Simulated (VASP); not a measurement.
# TiPd (Pm-3m) in VASP: notebook

The runs below take TiPd through single point, relaxation of cell and atoms, with PBEsol+D4, revPBE.

Program: VASP 6.6.1. These are calculated values, not measurements. Logs are shortened: lines on timing, memory, paths and dates and some standing lists are left out, and cuts for length are marked.

## (1) Starting point

Symmetry: Pm-3m, No. 221, cubic system. Conventional cell: a = 3.122 Å, b = 3.122 Å, c = 3.122 Å, α = 90.00°, β = 90.00°, γ = 90.00°. Pd (site symmetry m-3m) is surrounded by 8 Ti at 2.70 Å. Ti (site symmetry m-3m) has 8 Pd at 2.70 Å as nearest neighbours.

## (2) Single point, PBEsol+D4

The input, INCAR:

```
PREC = Accurate
ENCUT = 520
EDIFF = 1E-6
ISMEAR = -1
SIGMA = 0.05
LREAL = False
LASPH = True
NELM = 100
ALGO = Fast
ISIF = 2
LWAVE = False
LCHARG = False
GGA = PS
IVDW = 13
NBANDS = 18
```

The input, KPOINTS:

```
Automatic mesh
0
Gamma
  8 8 8
```

The input, POSCAR:

```
TiPd
1.0
    3.1215651034      0.0000000000      0.0000000000
    0.0000000000      3.1215651034      0.0000000000
    0.0000000000      0.0000000000      3.1215651034
Pd Ti
1 1
Direct
    0.0000000000      0.0000000000      0.0000000000
    0.5000000000      0.5000000000      0.5000000000
```

Potentials or basis: VASP PAW PBE potentials, release 64 (Pd, Ti_sv).

The run is started by

```sh
> cat potpaw_PBE.64/Pd/POTCAR potpaw_PBE.64/Ti_sv/POTCAR > POTCAR
> mpirun -np 1 vasp_std > vasp.out
```

OUTCAR:

```text
PREC = Accurate
   ENCUT = 520
   EDIFF = 1E-6
   ISMEAR = -1
   LREAL = False
   LASPH = True
   NELM = 100
   ISIF = 2
   GGA = PS
   IVDW = 13

 ion  position               nearest neighbor table
   1  0.000  0.000  0.000-   2 2.70   2 2.70   2 2.70   2 2.70   2 2.70   2 2.70   2 2.70   2 2.70

   2  0.500  0.500  0.500-   1 2.70   1 2.70   1 2.70   1 2.70   1 2.70   1 2.70   1 2.70   1 2.70

  LATTYP: Found a simple cubic cell.
 ALAT       =     3.1215651034

  Lattice vectors:

 A1 = (   3.1215651034,   0.0000000000,   0.0000000000)
 A2 = (   0.0000000000,   3.1215651034,   0.0000000000)
 A3 = (   0.0000000000,   0.0000000000,   3.1215651034)

Analysis of symmetry for initial positions (statically):
=====================================================================
 Subroutine PRICEL returns:
 Original cell was already a primitive cell.

 Routine SETGRP: Setting up the symmetry group for a
 simple cubic supercell.

 Subroutine GETGRP returns: Found 48 space group operations
 (whereof 48 operations were pure point group operations)
 out of a pool of 48 trial point group operations.

The static configuration has the point symmetry O_h .

Analysis of symmetry for dynamics (positions and initial velocities):
=====================================================================
 Subroutine PRICEL returns:
 Original cell was already a primitive cell.

 Routine SETGRP: Setting up the symmetry group for a
 simple cubic supercell.

 Subroutine GETGRP returns: Found 48 space group operations
 (whereof 48 operations were pure point group operations)
 out of a pool of 48 trial point group operations.

The dynamic configuration has the point symmetry O_h .

 Subroutine INISYM returns: Found 48 space group operations
 (whereof 48 operations are pure point group operations),
 and found     1 'primitive' translations

----------------------------------------------------------------------------------------

                                     Primitive cell

  volume of cell :      30.4171

  direct lattice vectors                    reciprocal lattice vectors
     3.121565103  0.000000000  0.000000000     0.320352120  0.000000000  0.000000000
     0.000000000  3.121565103  0.000000000     0.000000000  0.320352120  0.000000000
     0.000000000  0.000000000  3.121565103     0.000000000  0.000000000  0.320352120

  length of vectors
     3.121565103  3.121565103  3.121565103     0.320352120  0.320352120  0.320352120

  position of ions in fractional coordinates (direct lattice)
     0.000000000  0.000000000  0.000000000
     0.500000000  0.500000000  0.500000000

  ion indices of the primitive-cell ions
   primitive index   ion index
                 1           1
                 2           2

----------------------------------------------------------------------------------------

 KPOINTS: Automatic mesh

Automatic generation of k-mesh.
 Grid dimensions read from file:
 generate k-points for:    8    8    8

 Generating k-lattice:

  Cartesian coordinates                     Fractional coordinates (reciprocal lattice)
     0.040044015  0.000000000  0.000000000     0.125000000  0.000000000  0.000000000
     0.000000000  0.040044015  0.000000000     0.000000000  0.125000000  0.000000000
     0.000000000  0.000000000  0.040044015     0.000000000  0.000000000  0.125000000

  Length of vectors
     0.040044015  0.040044015  0.040044015

  Shift w.r.t. Gamma in fractional coordinates (k-lattice)
     0.000000000  0.000000000  0.000000000

 Subroutine IBZKPT returns following result:
 ===========================================

 Found     35 irreducible k-points:

 Following reciprocal coordinates:
            Coordinates               Weight
  0.000000  0.000000  0.000000      1.000000
  0.125000  0.000000  0.000000      6.000000
  0.250000  0.000000  0.000000      6.000000
  0.375000  0.000000  0.000000      6.000000
  0.500000  0.000000  0.000000      3.000000
  0.125000  0.125000  0.000000     12.000000
[... 16 lines left out ...]
  0.375000  0.375000  0.125000     24.000000
  0.500000  0.375000  0.125000     24.000000
 [... further k-points ...]
   k-points           NKPTS =     35   k-points in BZ     NKDIM =     35   number of bands    NBANDS=     18
   number of dos      NEDOS =    301   number of ions     NIONS =      2
   total plane-waves  NPLWV =  13824
   dimension x,y,z NGX =    24 NGY =   24 NGZ =   24
   dimension x,y,z NGXF=    48 NGYF=   48 NGZF=   48
   ions per type =               1   1
   NGX,Y,Z   is equivalent  to a cutoff of  12.78, 12.78, 12.78 a.u.
   NGXF,Y,Z  is equivalent  to a cutoff of  25.56, 25.56, 25.56 a.u.
 SYSTEM =  unknown system
   PREC   = accura    normal or accurate (medium, high low for compatibility)
   ISTART =      0    job   : 0-new  1-cont  2-samecut
   ICHARG =      2    charge: 1-file 2-atom 10-const
   ISPIN  =      1    spin polarized calculation?
   LNONCOLLINEAR =      F non collinear calculations
   LSORBIT =      F    spin-orbit coupling
   LASPH  =      T    aspherical Exc in radial PAW
   ENCUT  =  520.0 eV  38.22 Ry    6.18 a.u.   5.80  5.80  5.80*2*pi/ulx,y,z
   NELM   =    100;   NELMIN=  2; NELMDL= -5     # of ELM steps
   EDIFF  = 0.1E-05   stopping-criterion for ELM
   LREAL  =      F    real-space projection
   EDIFFG = 0.1E-04   stopping-criterion for IOM
   NSW    =      0    number of steps for IOM
   IBRION =     -1    ionic relax: 0-MD 1-quasi-New 2-CG
   NFREE  =      0    steps in history (QN), initial steepest desc. (CG)
   ISIF   =      2    stress and relaxation
   ISYM   =      2    0-nonsym 1-usesym 2-fastsym
   POTIM  = 0.5000    time-step for ionic-motion
   TEBEG  =    0.0;   TEEND  =   0.0 temperature during run
   PSTRESS=    0.0 pullay stress
   NELECT =      22.0000    total number of electrons
   NUPDOWN=      -1.0000    fix difference up-down
   EMIN   =  10.00;   EMAX   =-10.00  energy-range for DOS
   EFERMI =   0.00;   METHOD = LEGACY
   ISMEAR =    -1;   SIGMA  =   0.05  broadening in eV -4-tet -1-fermi 0-gaus
   EFERMI_NEDOS =   21; number of points for ismear=-14 and -15
   IALGO  =     68    algorithm
   IMIX   =      4    mixing-type and parameters
     AMIX     =   0.40;   BMIX     =  1.00
     AMIX_MAG =   1.60;   BMIX_MAG =  1.00
  volume/ion in A,a.u.               =      15.21       102.63
  Fermi-wavevector in a.u.,A,eV,Ry     =   1.469524  2.776998 29.381789  2.159501
  Thomas-Fermi vector in A             =   2.584891
   LORBIT       =      0    0 simple, 1 ext, 2 COOP (PROOUT), +10 PAW based schemes
   GGA     = PS    functional components
   LHFCALC =     F    Hartree Fock is set to
   AEXX    =    0.0000 exact exchange contribution
   IVDW    =    13    specifies the selected vdW correction
   LEPSILON=     F    determine dielectric tensor
   LRPA    =     F    only Hartree local field effects (RPA)
 non-spin polarized calculation
 RMM-DIIS sequential band-by-band and
  energy-cutoff  :      520.00
  volume of cell :       30.42
 maximum number of plane-waves:       840
 NGX is ok and might be reduce to    24
   NGX = 11   NGY = 11   NGZ = 11

 number of electron      22.0000005 magnetization

 Free energy of the ion-electron system (eV)
  ---------------------------------------------------
  ext. energy  EPLUGINS =         0.00000000
  ---------------------------------------------------
  free energy    TOTEN  =       -15.25627338 eV

  energy without entropy =      -15.22753106  energy(sigma->0) =      -15.24190222

 E-fermi :  10.2506     XC(G=0): -12.7559

 val. band max:       10.2498053204   @ k =   0.2500   0.1250   0.0000
 cond. band min:      10.3125915693   @ k =   0.3750   0.3750   0.0000
 fundamental gap:      0.0627862489
 Fermi energy:        10.2506139476

 k-point     1 :       0.0000    0.0000    0.0000
  band No.  band energies     occupation
      1     -46.9568      2.00000
      2     -23.2013      2.00000
      3     -23.2013      2.00000
      4     -23.2013      2.00000
      5       2.6593      2.00000
      6       4.7983      2.00000
[... 10 lines left out ...]
     17      18.5093      0.00000
     18      18.5093      0.00000

 k-point     2 :       0.1250    0.0000    0.0000
  band No.  band energies     occupation
      1     -46.9540      2.00000
      2     -23.2308      2.00000
      3     -23.1997      2.00000
      4     -23.1997      2.00000
      5       2.9532      2.00000
      6       4.9091      2.00000
[... 10 lines left out ...]
     17      19.2588      0.00000
     18      19.2590      0.00000

 k-point     3 :       0.2500    0.0000    0.0000
  band No.  band energies     occupation
      1     -46.9472      2.00000
      2     -23.3016      2.00000
      3     -23.1960      2.00000
      4     -23.1960      2.00000
      5       3.7589      2.00000
      6       5.2079      2.00000
[... 10 lines left out ...]
     17      21.0687      0.00000
     18      21.0687      0.00000

 k-point     4 :       0.3750    0.0000    0.0000
  band No.  band energies     occupation
      1     -46.9403      2.00000
      2     -23.3717      2.00000
      3     -23.1923      2.00000
      4     -23.1923      2.00000
      5       4.7434      2.00000
      6       5.5718      2.00000
[... 375 lines left out ...]
      4     -23.2077      2.00000
      5       5.3264      2.00000
      6       5.4818      2.00000
[... 10 lines left out ...]
     17      20.3020      0.00000
     18      21.2674      0.00000

 k-point    23 :       0.3750    0.3750    0.1250
  band No.  band energies     occupation
      1     -46.9237      2.00000
      2     -23.3458      2.00000
      3     -23.3413      2.00000
      4     -23.2039      2.00000
      5       5.0331      2.00000
      6       5.3756      2.00000
[... 10 lines left out ...]
     17      18.1615      0.00000
     18      20.6393      0.00000

 k-point    24 :       0.5000    0.3750    0.1250
  band No.  band energies     occupation
      1     -46.9213      2.00000
      2     -23.3696      2.00000
      3     -23.3395      2.00000
      4     -23.2013      2.00000
      5       4.9398      2.00000
      6       5.3102      2.00000
[... 10 lines left out ...]
     17      18.5075      0.00000
     18      19.4480      0.00000

 [... further k-points ...]

------------------------ aborting loop because EDIFF is reached ----------------------------------------

  DFT-D4 for vdW energy calculation

  Edisp (eV):   -0.39406

  FORCE on cell =-STRESS in cart. coord.  units (eV):
  Direction    XX          YY          ZZ          XY          YZ          ZX
  --------------------------------------------------------------------------------------
  -------------------------------------------------------------------------------------
  Total      -0.01886    -0.01886    -0.01886    -0.00000    -0.00000     0.00000
  in kB      -0.99354    -0.99354    -0.99354    -0.00000    -0.00000     0.00000
  external pressure =       -0.99 kB  Pullay stress =        0.00 kB

 VOLUME and BASIS-vectors are now :
 -----------------------------------------------------------------------------
  energy-cutoff  :      520.00
  volume of cell :       30.42
      direct lattice vectors                 reciprocal lattice vectors
     3.121565103  0.000000000  0.000000000     0.320352120  0.000000000  0.000000000
     0.000000000  3.121565103  0.000000000     0.000000000  0.320352120  0.000000000
     0.000000000  0.000000000  3.121565103     0.000000000  0.000000000  0.320352120

 POSITION                                       TOTAL-FORCE (eV/Angst)
 -----------------------------------------------------------------------------------
      0.00000      0.00000      0.00000         0.000000      0.000000      0.000000
      1.56078      1.56078      1.56078         0.000000      0.000000      0.000000
 -----------------------------------------------------------------------------------
    total drift:                                0.000000      0.000000     -0.000000

  FREE ENERGIE OF THE ION-ELECTRON SYSTEM (eV)
  ---------------------------------------------------
  free  energy   TOTEN  =       -15.6503378526 eV

  energy  without entropy=      -15.6215955339  energy(sigma->0) =      -15.63596669
```

Run time: 22 s. Hardware: 1 thread of Intel Xeon Platinum 8488C (Sapphire Rapids), shared host; peak memory 0.14 GiB.

Results:

* Free energy: -15.6503 eV
* Pressure: -0.1 GPa
* Band gap on the k mesh: none (metal or under the smearing width)
* Dispersion energy per atom: -0.197 eV

Caveat: the PAW data sets were made with another functional, which shifts forces and pressure a little; pairwise dispersion overbinds metals, which lowers pressure and volume.

## (3) Relaxation of cell and atoms, PBEsol+D4

This run uses another cell than the first one, of 16.08 Å³/atom, 1.057 times its volume.

The input, INCAR:

```
PREC = Accurate ; ENCUT = 600
EDIFF = 1E-6 ; ISMEAR = -1
SIGMA = 0.05 ; LREAL = F
LASPH = T ; NELM = 100
ALGO = Normal ; ISIF = 3
LWAVE = F ; LCHARG = F
GGA = PS ; IVDW = 13
IBRION = 2 ; NSW = 80
EDIFFG = -0.01
```

The input, KPOINTS:

```
regular mesh
0
Gamma
  8 8 8
```

The input, POSCAR:

```
TiPd
1.0
    3.1800000000      0.0000000000      0.0000000000
    0.0000000000      3.1800000000      0.0000000000
    0.0000000000      0.0000000000      3.1800000000
Pd Ti
1 1
Direct
    0.0000000000      0.0000000000      0.0000000000
    0.5000000000      0.5000000000      0.5000000000
```

Potentials or basis: VASP PAW PBE potentials, release 64 (Pd, Ti_sv).

The run is started by

```sh
> cat potpaw_PBE.64/Pd/POTCAR potpaw_PBE.64/Ti_sv/POTCAR > POTCAR
> mpirun -np 1 vasp_std > vasp.out
```

Wall time 56 s (1 thread of Intel Xeon Platinum 8488C (Sapphire Rapids), shared host); peak memory 0.18 GiB.

The run converged. Its results:

```
Free energy                            : -15.6515 eV
Relaxed volume                         : 15.20 Å³/atom
Relaxed cell                           : a = 3.121 Å, b = 3.121 Å, c = 3.121 Å, α = 90.00°, β = 90.00°, γ = 90.00°
Space group after relaxing (to 0.05 Å) : Pm-3m (No. 221)
Energy gained by relaxing              : 25.1 meV/atom
Ionic steps                            : 4
Pressure after relaxing                : 0.0 GPa
Band gap on the k mesh                 : none (metal or under the smearing width)
Dispersion energy per atom             : -0.197 eV
```

Step by step:
```tsv
step	energy change (eV)	largest force (eV/Å)	pressure (GPa)	volume (Å³)
1	0.0000	0.0000	-8.69	32.16
2	0.0432	0.0000	15.04	28.27
3	-0.0502	0.0000	-0.16	30.43
4	-0.0502	0.0000	0.03	30.39
```

Final structure:
```
CELL_PARAMETERS angstrom
3.12074 0.00000 0.00000
0.00000 3.12074 0.00000
0.00000 0.00000 3.12074
ATOMIC_POSITIONS crystal
Pd 0.00000 0.00000 0.00000
Ti 0.50000 0.50000 0.50000
```

Levels at points of the mesh, in eV from the Fermi level:
```csv
k point,band 9,band 10,band 11,band 12,band 13,band 14
"(0.00, 0.00, 0.00)",-3.16,-3.16,0.50,0.50,2.31,2.31
"(0.50, 0.00, 0.00)",-3.48,-2.74,-0.95,-0.50,0.39,0.39
"(0.50, 0.50, 0.00)",-1.98,-0.72,0.51,0.51,0.96,2.36
"(0.50, 0.50, 0.50)",-1.94,-1.81,-1.81,-1.81,2.52,2.52
```

Caveat: the PAW data sets were made with another functional, which shifts forces and pressure a little; pairwise dispersion overbinds metals, which lowers pressure and volume.

## (4) Single point, revPBE

This run uses another cell than the first one, of 16.08 Å³/atom, 1.057 times its volume.

The input, INCAR:

```
PREC = Accurate
ENCUT = 520
EDIFF = 1E-7
ISMEAR = -1
SIGMA = 0.05
LREAL = F
LASPH = T
NELM = 100
ALGO = Normal
ISIF = 2
LWAVE = F
LCHARG = F
GGA = RE
NBANDS = 18
```

KPOINTS is that of step 3.

POSCAR is that of step 3.

The run is started by

```sh
> cat potpaw_PBE.64/Pd/POTCAR potpaw_PBE.64/Ti_sv/POTCAR > POTCAR
> mpirun -np 1 vasp_std > vasp.out
```

Run time: 11 s. Hardware: 1 thread of Intel Xeon Platinum 8488C (Sapphire Rapids), shared host; peak memory 0.15 GiB.

It converged, with:

```
Free energy            : -13.1773 eV
Pressure               : 2.1 GPa
Band gap on the k mesh : none (metal or under the smearing width)
```

Levels at points of the mesh, in eV from the Fermi level:
| k point | band 9 | band 10 | band 11 | band 12 | band 13 | band 14 |
| --- | --- | --- | --- | --- | --- | --- |
| (0.00, 0.00, 0.00) | -2.98 | -2.98 | 0.47 | 0.47 | 2.11 | 2.11 |
| (0.50, 0.00, 0.00) | -3.28 | -2.60 | -0.81 | -0.53 | 0.39 | 0.39 |
| (0.50, 0.50, 0.00) | -1.91 | -0.69 | 0.51 | 0.51 | 0.89 | 2.14 |
| (0.50, 0.50, 0.50) | -1.87 | -1.63 | -1.63 | -1.63 | 2.32 | 2.32 |

Caveat: the PAW data sets were made with another functional, which shifts forces and pressure a little.

## (5) Summary

| task | level | cell | cutoff (eV) | gap on the mesh (eV) | pressure (GPa) |
| --- | --- | --- | --- | --- | --- |
| single point | PBEsol+D4 | Pm-3m, 15.21 Å³/atom | 520 | none | -0.1 |
| relaxation of cell and atoms | PBEsol+D4 | relaxed | 600 | none | 0.0 |
| single point | revPBE | Pm-3m, 16.08 Å³/atom | 520 | none | 2.1 |

Alike in all rows: potentials or basis VASP PAW PBE potentials, release 64 (Pd, Ti_sv); no spin polarisation; k mesh 8 × 8 × 8; smearing fermi-dirac 0.05 eV.

Caveats: the PAW data sets were made with another functional, which shifts forces and pressure a little; pairwise dispersion overbinds metals, which lowers pressure and volume (some runs).

Absolute energies hang on the potentials; compare differences alone.
